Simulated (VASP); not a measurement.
YSb, 2 atoms in the cell. The structure is cubic, space group Fm-3m (No. 225). Conventional cell: a = 6.255 Å, b = 6.255 Å, c = 6.255 Å, α = 90.00°, β = 90.00°, γ = 90.00°. Around Sb (site symmetry m-3m) lie 6 Y at 3.13 Å. Around Y (site symmetry m-3m) lie 6 Sb at 3.13 Å. 

```yaml
Program: VASP 6.6.1
Task: single point
Functional: PBE
Potentials_or_basis: VASP PAW PBE potentials, release 64 (Sb, Y_sv)
Cutoff: 520 eV
k_mesh: 9 × 9 × 9
Occupations: fermi-dirac, width 0.1 eV
Spin: no spin polarisation
Dipole_correction: no
Further_INCAR_settings: ALGO = Normal; EDIFF = 1e-07; NBANDS = 15
```

Potentials or basis: VASP PAW PBE potentials, release 64 (Sb, Y_sv).

Run with:

```console
$ cat potpaw_PBE.64/Sb/POTCAR potpaw_PBE.64/Y_sv/POTCAR > POTCAR
$ mpirun -np 1 vasp_std > vasp.out
```

Hardware: 1 thread of Intel(R) Xeon(R) Platinum 8559C (Emerald Rapids), with other jobs on the host.

**Question.** Estimate the wall time of this run.

**Answer.** Wall time 30 s on 1 thread of Intel(R) Xeon(R) Platinum 8559C (Emerald Rapids), on a shared host, peak memory 0.23 GiB. Counts: scf iterations 16, k points 35.
